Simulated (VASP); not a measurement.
# BiO: equation of state with LDA

BiO:

```
Bi O
1.0
     1.96865    1.13660    3.02970
    -1.96865    1.13660    3.02970
     0.00000   -2.27320    3.02970
Bi O
1 1
Direct
  0.00640 0.00640 0.00640
  0.26860 0.26860 0.26860
```

The cell comes from a database or a generator and needn't be the stable form of this composition.

```
Program                : VASP 6.6.1
Task                   : equation of state
Functional             : LDA
Potentials or basis    : VASP PAW LDA potentials, release 64 (Bi_d, O)
Cutoff                 : 520 eV
k mesh                 : 8 × 8 × 8
Occupations            : fermi-dirac, width 0.05 eV
Spin                   : no spin polarisation
Ladder                 : gaps
Further INCAR settings : ALGO = Normal; EDIFF = 1e-07
```

```json
{"Equilibrium volume": "20.39 Å³/atom", "Bulk modulus at fixed shape and positions": "94 GPa", "Pressure derivative of the bulk modulus": "4.5 (rough: it moves with the points fitted)"}
```

Energy against volume, from the lowest point:
```csv
volume (Å³/atom),energy (meV/atom)
19.524,11.53
19.931,3.09
20.338,0.00
20.744,1.74
21.151,7.78
```

All runs of the series together: 96 s on 1 thread of AMD EPYC 9R45 (Zen 5), with other jobs on the host.

Caveat: the cell was scaled at fixed shape and fractional positions, which overstates the stiffness of a crystal with free parameters, most of all of layers and chains; spin-orbit coupling is left out, which moves the levels of the heavy elements.
